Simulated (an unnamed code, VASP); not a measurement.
# Cross-check of WS2 (Tungstenite) between VASP and the unnamed code

Aim: how closely do two programs agree when they are given the same cell, functional and k mesh? The cell is taken from a series of runs on this material, whose earlier steps may have relaxed, scaled, displaced or heated it; both programs get it as it stands.

Program: the unnamed code. Level of theory: plane waves, with VASP 6.6.1 beside it; LDA. Results are calculated unless marked as measured.

**1. Starting point**

It takes space group P6_3/mmc (No. 194, hexagonal). The conventional cell has a = 3.127 Å, b = 3.127 Å, c = 12.170 Å, α = 90.00°, β = 90.00°, γ = 120.00°. Nearest to W lie 6 S at 2.39 Å. Nearest to S lie 3 W at 2.39 Å. Farther neighbours and most contacts between anions are not listed.

**2. The unnamed code: zone-centre phonons, LDA**

The unnamed code runs on its default PAW (the set named soft_2) files.

Second derivatives magnify differences that forces hide, and they need a tight electronic threshold.

Input file input.yaml:

```yaml
crystal:
  lattice:
    - [3.1267261795, 0.0, 0.0]
    - [-1.5633630897, 2.7078243021, 0.0]
    - [0.0, 0.0, 12.1699257741]
  atoms:
    - { symbol: W, position: [0.3333333333, 0.6666666667, 0.25] }
    - { symbol: W, position: [0.6666666667, 0.3333333333, 0.75] }
    - { symbol: S, position: [0.3333333333, 0.6666666667, 0.6213759884] }
    - { symbol: S, position: [0.6666666667, 0.3333333333, 0.1213759884] }
    - { symbol: S, position: [0.3333333333, 0.6666666667, 0.8786240116] }
    - { symbol: S, position: [0.6666666667, 0.3333333333, 0.3786240116] }
kpoints:
  mp_grid: { grid: [6, 6, 2] }
hamiltonian:
  xc: lda
scf:
  occupations: { method: fixed }
output:
  eigenvalues: true
basis:
  ecutwfc: 260.0
phonons:
  method: dfpt
  dielectric: true
  rigid_motions: translations
```

On the command line:

```
dft run input.yaml --threads 8 --pin off --max-ram 14336MiB --backend cpu --events-out ev --progress --plain --runs-dir out
```

Numbers of over 12 decimals in the logs are rounded to 6 here.

The log of the run:

```text
Warning: basis.ecutwfc = 260 eV is below the records' recommended 420 eV, and the density's cutoff is lower with it unless basis.ecutrho_ratio is high enough to keep the records' density cutoff: compare with a run at a higher cutoff
Engine: dft, x86_64-unknown-linux-gnu
Pseudopotentials: kind: paw
Pseudopotential: W, paw, valence charge 14, recommended cutoff 420 eV (normal), W.paw
Pseudopotential: S, paw, valence charge 6, recommended cutoff 420 eV (normal), S.paw
Functional definition: SPW92
  exchange = slater_x
  correlation = pw_c
Crystal: 6 atoms, lattice volume = 103.038 Å³
Basis set: ecut = 260 eV, 939 PW (Γ), exchange–correlation on 36×36×144 points (8 copies of the dense FFT grid, shifted against one another)
Bands: 32, of which v1, the nominal top of the filled ones, is band 26 counted from 1 (25 counted from 0)
Symmetry: 24 space group operations
k-points: 26 of 72 (irreducible under 2 space group operations, time reversal used)
Non-local potential: W, projectors of the file, l = 0: 3, l = 1: 2, l = 2: 2, l = 3: 1
Non-local potential: S, projectors of the file, l = 0: 2, l = 1: 2, l = 2: 2
PAW form: soft (Blöchl's): semilocal exchange-correlation on the pseudo side does not see the compensation charge
PAW frozen core: W, regenerated for the run's functional, and the local potential with it (the file was generated under x = pbe(κ = 0.804, μ = 0.219515), c = pbe(β = 0.066725))
PAW frozen core: S, regenerated for the run's functional, and the local potential with it (the file was generated under x = pbe(κ = 0.804, μ = 0.219515), c = pbe(β = 0.066725))
PAW one-centre angular grid: W, 590 points (default); XC on 64 Gauss nodes
PAW one-centre angular grid: S, 110 points (default); XC on 64 Gauss nodes
Initial density: superposition of atomic densities (neutral atoms: chi_scale 0, normalization atom), corrected by the library's trained network
Initial wavefunctions: pseudopotential atomic-orbital guess
Functional: x = slater, c = lda
SCF iter   1: F=—  HF=-23742.401472 eV  |F-HF|=—  |Δ(HF+E_count)|=         —  Δρ=1.30e-2  dr2=1.30e-1  ethr=1.77e-3  ⟨swp⟩=5.0  Hψ=3290  notcnv=0  defer=82
preconditioner: auto → Resta (q_TF=auto, 2.434 Å⁻¹)  ε∞=7.7  [insulator: Δε(μ)=0.840 eV  Ē_g=8.479 eV  n_scr=26 (ndim 8)  ℏωp=21.9 eV  f_vac=0.010  ε∞_Penn≈7.7]
SCF iter   2: F=—  HF=-23742.376359 eV  |F-HF|=—  |Δ(HF+E_count)|=   2.51e-2  Δρ=6.08e-3  dr2=1.37e-2  ethr=2.49e-4  ⟨swp⟩=2.0  Hψ=1104  notcnv=0  defer=102
SCF iter   3: F=—  HF=-23742.373102 eV  |F-HF|=—  |Δ(HF+E_count)|=   3.26e-3  Δρ=2.62e-3  dr2=3.09e-3  ethr=2.64e-5  ⟨swp⟩=3.0  Hψ=1506  notcnv=0  defer=102
SCF iter   4: F=—  HF=-23742.372403 eV  |F-HF|=—  |Δ(HF+E_count)|=   6.99e-4  Δρ=2.58e-4  dr2=1.79e-4  ethr=5.94e-6  ⟨swp⟩=3.0  Hψ=1522  notcnv=0  defer=102
SCF iter   5: F=—  HF=-23742.372384 eV  |F-HF|=—  |Δ(HF+E_count)|=   1.91e-5  Δρ=5.42e-5  dr2=3.18e-6  ethr=3.44e-7  ⟨swp⟩=2.0  Hψ=1108  notcnv=0  defer=42
SCF iter   6: F=—  HF=-23742.372381 eV  |F-HF|=—  |Δ(HF+E_count)|=   3.17e-6  Δρ=8.58e-6  dr2=1.10e-7  ethr=6.12e-9  ⟨swp⟩=2.0  Hψ=1123  notcnv=0  defer=39
SCF iter   7: F=—  HF=-23742.372381 eV  |F-HF|=—  |Δ(HF+E_count)|=   2.29e-8  Δρ=1.94e-6  dr2=4.11e-9  ethr=2.11e-10  ⟨swp⟩=2.0  Hψ=1218  notcnv=0  defer=39
SCF iter   8: F=—  HF=-23742.372381 eV  |F-HF|=—  |Δ(HF+E_count)|=   2.15e-9  Δρ=3.89e-7  dr2=1.84e-10  ethr=7.90e-12  ⟨swp⟩=2.3  Hψ=1158  notcnv=0  defer=39
SCF iter   9: F=-23742.372381 eV  HF=-23742.372381 eV  |F-HF|=7.28e-12  |Δ(HF+E_count)|=  8.73e-11  Δρ=7.06e-8  dr2=6.73e-12  ethr=1.00e-12  ⟨swp⟩=12.0  Hψ=4814  notcnv=0
SCF 1 converged in 9 iterations: F = -23742.372381 eV  dr2 = 6.73e-12
  greatest PAW one-centre occupation: 1.000 electrons in one spin orbital (limit 2), on the W atom at site 1 (counted from 0), in its partial waves of l = 1
DFPT response loops at Γ: preconditioner auto → Resta (q_TF=auto, 2.434 Å⁻¹)  ε∞=8.4 (no band partly filled); β = 1.00, the filter's whole step (`scf.mixing.beta` (0.50) is not read by the response loops at its default; to damp them type it under 1.00, their step now; it binds the ground state too); Broyden in place of MSR1
── the response to a field inside a basis, on 12×12×4 k-points: an SCF that follows is theirs, and a resumed run solves both again ──
Bands: 27, of which v1, the nominal top of the filled ones, is band 26 counted from 1 (25 counted from 0)
k-points: 84 of 576 (irreducible under 8 space group operations)
Initial density: handed on by an earlier stage of this run
Initial wavefunctions: pseudopotential atomic-orbital guess (no wavefunctions were taken with the density)
Eigensolver: Dense (84 Hₖ)
SCF iter   1: F=—  HF=-23742.879572 eV  |F-HF|=—  |Δ(HF+E_count)|=         —  Δρ=6.60e-3  dr2=1.71e-2  ethr=1.00e-1
preconditioner: auto → Resta (q_TF=auto, 2.434 Å⁻¹)  ε∞=9.0  [insulator: Δε(μ)=0.981 eV  Ē_g=7.748 eV  n_scr=26 (ndim 8)  ℏωp=21.9 eV  f_vac=0.007  ε∞_Penn≈9.0]
SCF iter   2: F=—  HF=-23742.873623 eV  |F-HF|=—  |Δ(HF+E_count)|=   5.95e-3  Δρ=3.27e-3  dr2=3.17e-3  ethr=3.28e-5
SCF iter   3: F=—  HF=-23742.872156 eV  |F-HF|=—  |Δ(HF+E_count)|=   1.47e-3  Δρ=6.75e-4  dr2=3.42e-4  ethr=6.10e-6
SCF iter   4: F=—  HF=-23742.872068 eV  |F-HF|=—  |Δ(HF+E_count)|=   8.86e-5  Δρ=1.04e-4  dr2=4.45e-6  ethr=6.58e-7
SCF iter   5: F=-23742.872066 eV  HF=-23742.872066 eV  |F-HF|=1.13e-8  |Δ(HF+E_count)|=   1.73e-6  Δρ=8.46e-6  dr2=7.03e-8  ethr=8.56e-9
SCF 1 converged in 5 iterations: F = -23742.872066 eV  dr2 = 7.03e-8
  greatest PAW one-centre occupation: 1.000 electrons in one spin orbital (limit 2), on the W atom at site 0 (counted from 0), in its partial waves of l = 0
DFPT response loops at Γ: preconditioner auto → Resta (q_TF=auto, 2.434 Å⁻¹)  ε∞=7.8 (no band partly filled); β = 1.00, the filter's whole step (`scf.mixing.beta` (0.50) is not read by the response loops at its default; to damp them type it under 1.00, their step now; it binds the ground state too); Broyden in place of MSR1
WARN: field response: ε∞ stands inside a basis, on 12×12×4 points; the force constants stand on the 6×6×2 k-mesh, whose period is 10.01 times the interband length at k = (0.3333, 0.3333, 0.0000), direct gap 1.883 eV, under 14: take them and everything formed from them as unconverged, and compare with a denser kpoints.mp_grid
SCF converged after 9 iterations
Free energy (F): -23742.372381 eV
Harris-Foulkes:  -23742.372381 eV  (|F-HF|=7.28e-12)
Internal energy: -23742.372381 eV  (E = F + TS)
E sigma→0 (E₀):  -23742.372381 eV
Fermi energy:    12.040575 eV
--- Per-component energies (eV) ---
  E_band       = -360.555963
  E_kinetic    = 1339.775064
  E_local      = -3420.670381  (includes V_loc(G=0)·N_el)
  E_nonlocal   = 128.713911
  E_hartree    = 1353.914683
  E_xc         = -919.438987
  E_vxc        = -834.607456  (∫ρ·V_xc dr)
  E_paw        = -18893.494904  (= ΣΔE_a)
  E_vpaw       = -281.595310  (= ΣTr[D̂ρ^β])
  E_aug_tail   = -0.001229  (compensation charges beyond the density's cutoff)
  E_ewald      = -3332.349633
  E_core_change = 1.179096  (= ΣΔE_core)
  E_smearing   = -0.000000  (= −TS)
  E_closure    = 0.000000  (closes the sum)
  Σ components = -23742.372381   (vs F -23742.372381, Δ=0.00e0)
--- Band table (eV; the first three rows and the last of 26) ---
  k-point 0: bands = [... 22 lower, 9.8144, 10.5958, 10.6414, 12.0406, 14.3637, 14.3637, 14.3785, 14.3785, ... 2 higher]
  k-point 1: bands = [... 22 lower, 9.7839, 9.7839, 11.7084, 11.7084, 14.3525, 14.3525, 14.3525, 14.3525, ... 2 higher]
  k-point 2: bands = [... 22 lower, 9.6822, 10.6391, 10.6397, 11.1456, 13.5715, 14.0429, 14.1848, 14.2977, ... 2 higher]
  k-point 25: bands = [... 22 lower, 9.2896, 9.2896, 10.7214, 10.7214, 13.9136, 13.9136, 14.7133, 14.7133, ... 2 higher]
--- Phonons (Γ-DFPT): 4 representative perturbations + reference, on 26 of 72 k-points (Σ response iterations 12) ---
  k mesh reduced under 2 symmetry operations, with k and −k counted as one. Each operation leaves every solved perturbation unchanged. A smaller set is not considered because the run solves the response to a homogeneous field
  ASR residual: 2.140e-5 → 0.000e0 eV/Å²; symmetrization residual: 4.878e-6 eV/Å²
  ASR residual per site (eV/Å²): 1.28e-5 1.28e-5 2.14e-5 2.14e-5 2.14e-5 2.14e-5
  Γ frequencies (cm⁻¹): 0.00 0.00 0.00 28.32 28.32 44.79 295.28 295.28 297.77 297.77 355.18 355.18 355.30 355.30 416.89 420.94 435.09 438.66
  ε∞ (high-frequency dielectric tensor):
       14.053171    -0.000000    -0.000000
       -0.000000    14.053171     0.000000
       -0.000000     0.000000     6.789497
  ε⁰ (static dielectric tensor: ions relaxed, cell fixed):
       14.128869    -0.000000    -0.000000
       -0.000000    14.128869     0.000000
       -0.000000     0.000000     6.826618
  ε⁰ − ε∞ (ionic part):
        0.075698    -0.000000     0.000000
       -0.000000     0.075698     0.000000
        0.000000     0.000000     0.037120
  softest optical mode at Γ: 28.32 cm⁻¹; the repairs (sum rule, projections) moved no ω² at Γ by more than (0.96 cm⁻¹)²
  Born effective charges Z* (e; rows j = field, columns β = displacement):
    site 0:
        -0.68943    0.00000    0.00000
         0.00000   -0.68943    0.00000
         0.00000   -0.00000   -0.59140
    site 1:
        -0.68943    0.00000    0.00000
         0.00000   -0.68943    0.00000
         0.00000   -0.00000   -0.59140
    site 2:
         0.34472   -0.00000   -0.00000
        -0.00000    0.34472   -0.00000
        -0.00000    0.00000    0.29570
    site 3:
         0.34472   -0.00000    0.00000
        -0.00000    0.34472    0.00000
         0.00000    0.00000    0.29570
    site 4:
         0.34472   -0.00000    0.00000
        -0.00000    0.34472   -0.00000
         0.00000   -0.00000    0.29570
    site 5:
[...]
Z* charge neutrality: 8.758e-3 e pre-enforcement
  solved inside a basis spanned on kpoints, on 12×12×4 k-points, its susceptibility summed on 22×22×6: ε∞ is read to err by 4.8e-2, Z* by 1.9e-2 e (field_mesh: kpoints solves on kpoints); Z* is corrected for what the basis lacks
  optical modes at Γ without the LO–TO term, one row a degenerate level:
      ω (cm⁻¹)  modes    IR ((D/Å)²/amu)
[...]
optical modes at Γ + LO–TO along q̂ = [1.0000, 0.0000, 0.0000]:
      ω (cm⁻¹)  modes    IR ((D/Å)²/amu)
[...]
optical modes at Γ + LO–TO along q̂ = [0.0000, 1.0000, 0.0000]:
      ω (cm⁻¹)  modes    IR ((D/Å)²/amu)
[...]
optical modes at Γ + LO–TO along q̂ = [0.0000, 0.0000, 1.0000]:
      ω (cm⁻¹)  modes    IR ((D/Å)²/amu)
[...]
295.28      2             0.0000
        297.77      2             0.0000
        355.18      2             0.9227
        355.30      2             0.0000
        416.89      1             0.0000
        420.94      1             0.0000
        436.27      1             0.3395
        438.66      1             0.0000
```

Elapsed: 20 s, on 8 threads of Intel Xeon Platinum 8488C (Sapphire Rapids), shared host; peak memory 1.1 GiB.

(Continued in part 2 of 3.)

[Lines on the potential files, build, host, timing and source positions are cut from VASP's logs without a mark.]

[Logs are printed without paths, hosts, clocks, repeated set-up lines and the standing remarks that a program may print on its own settings, such as how far it seeks lower states.]

[Hosts, paths, dates, database ids (printed as entryN), source tags and the programs' standing remarks are cut or masked in the printed files.]

[VASP runs that did not converge can be left out without a line of their own.]
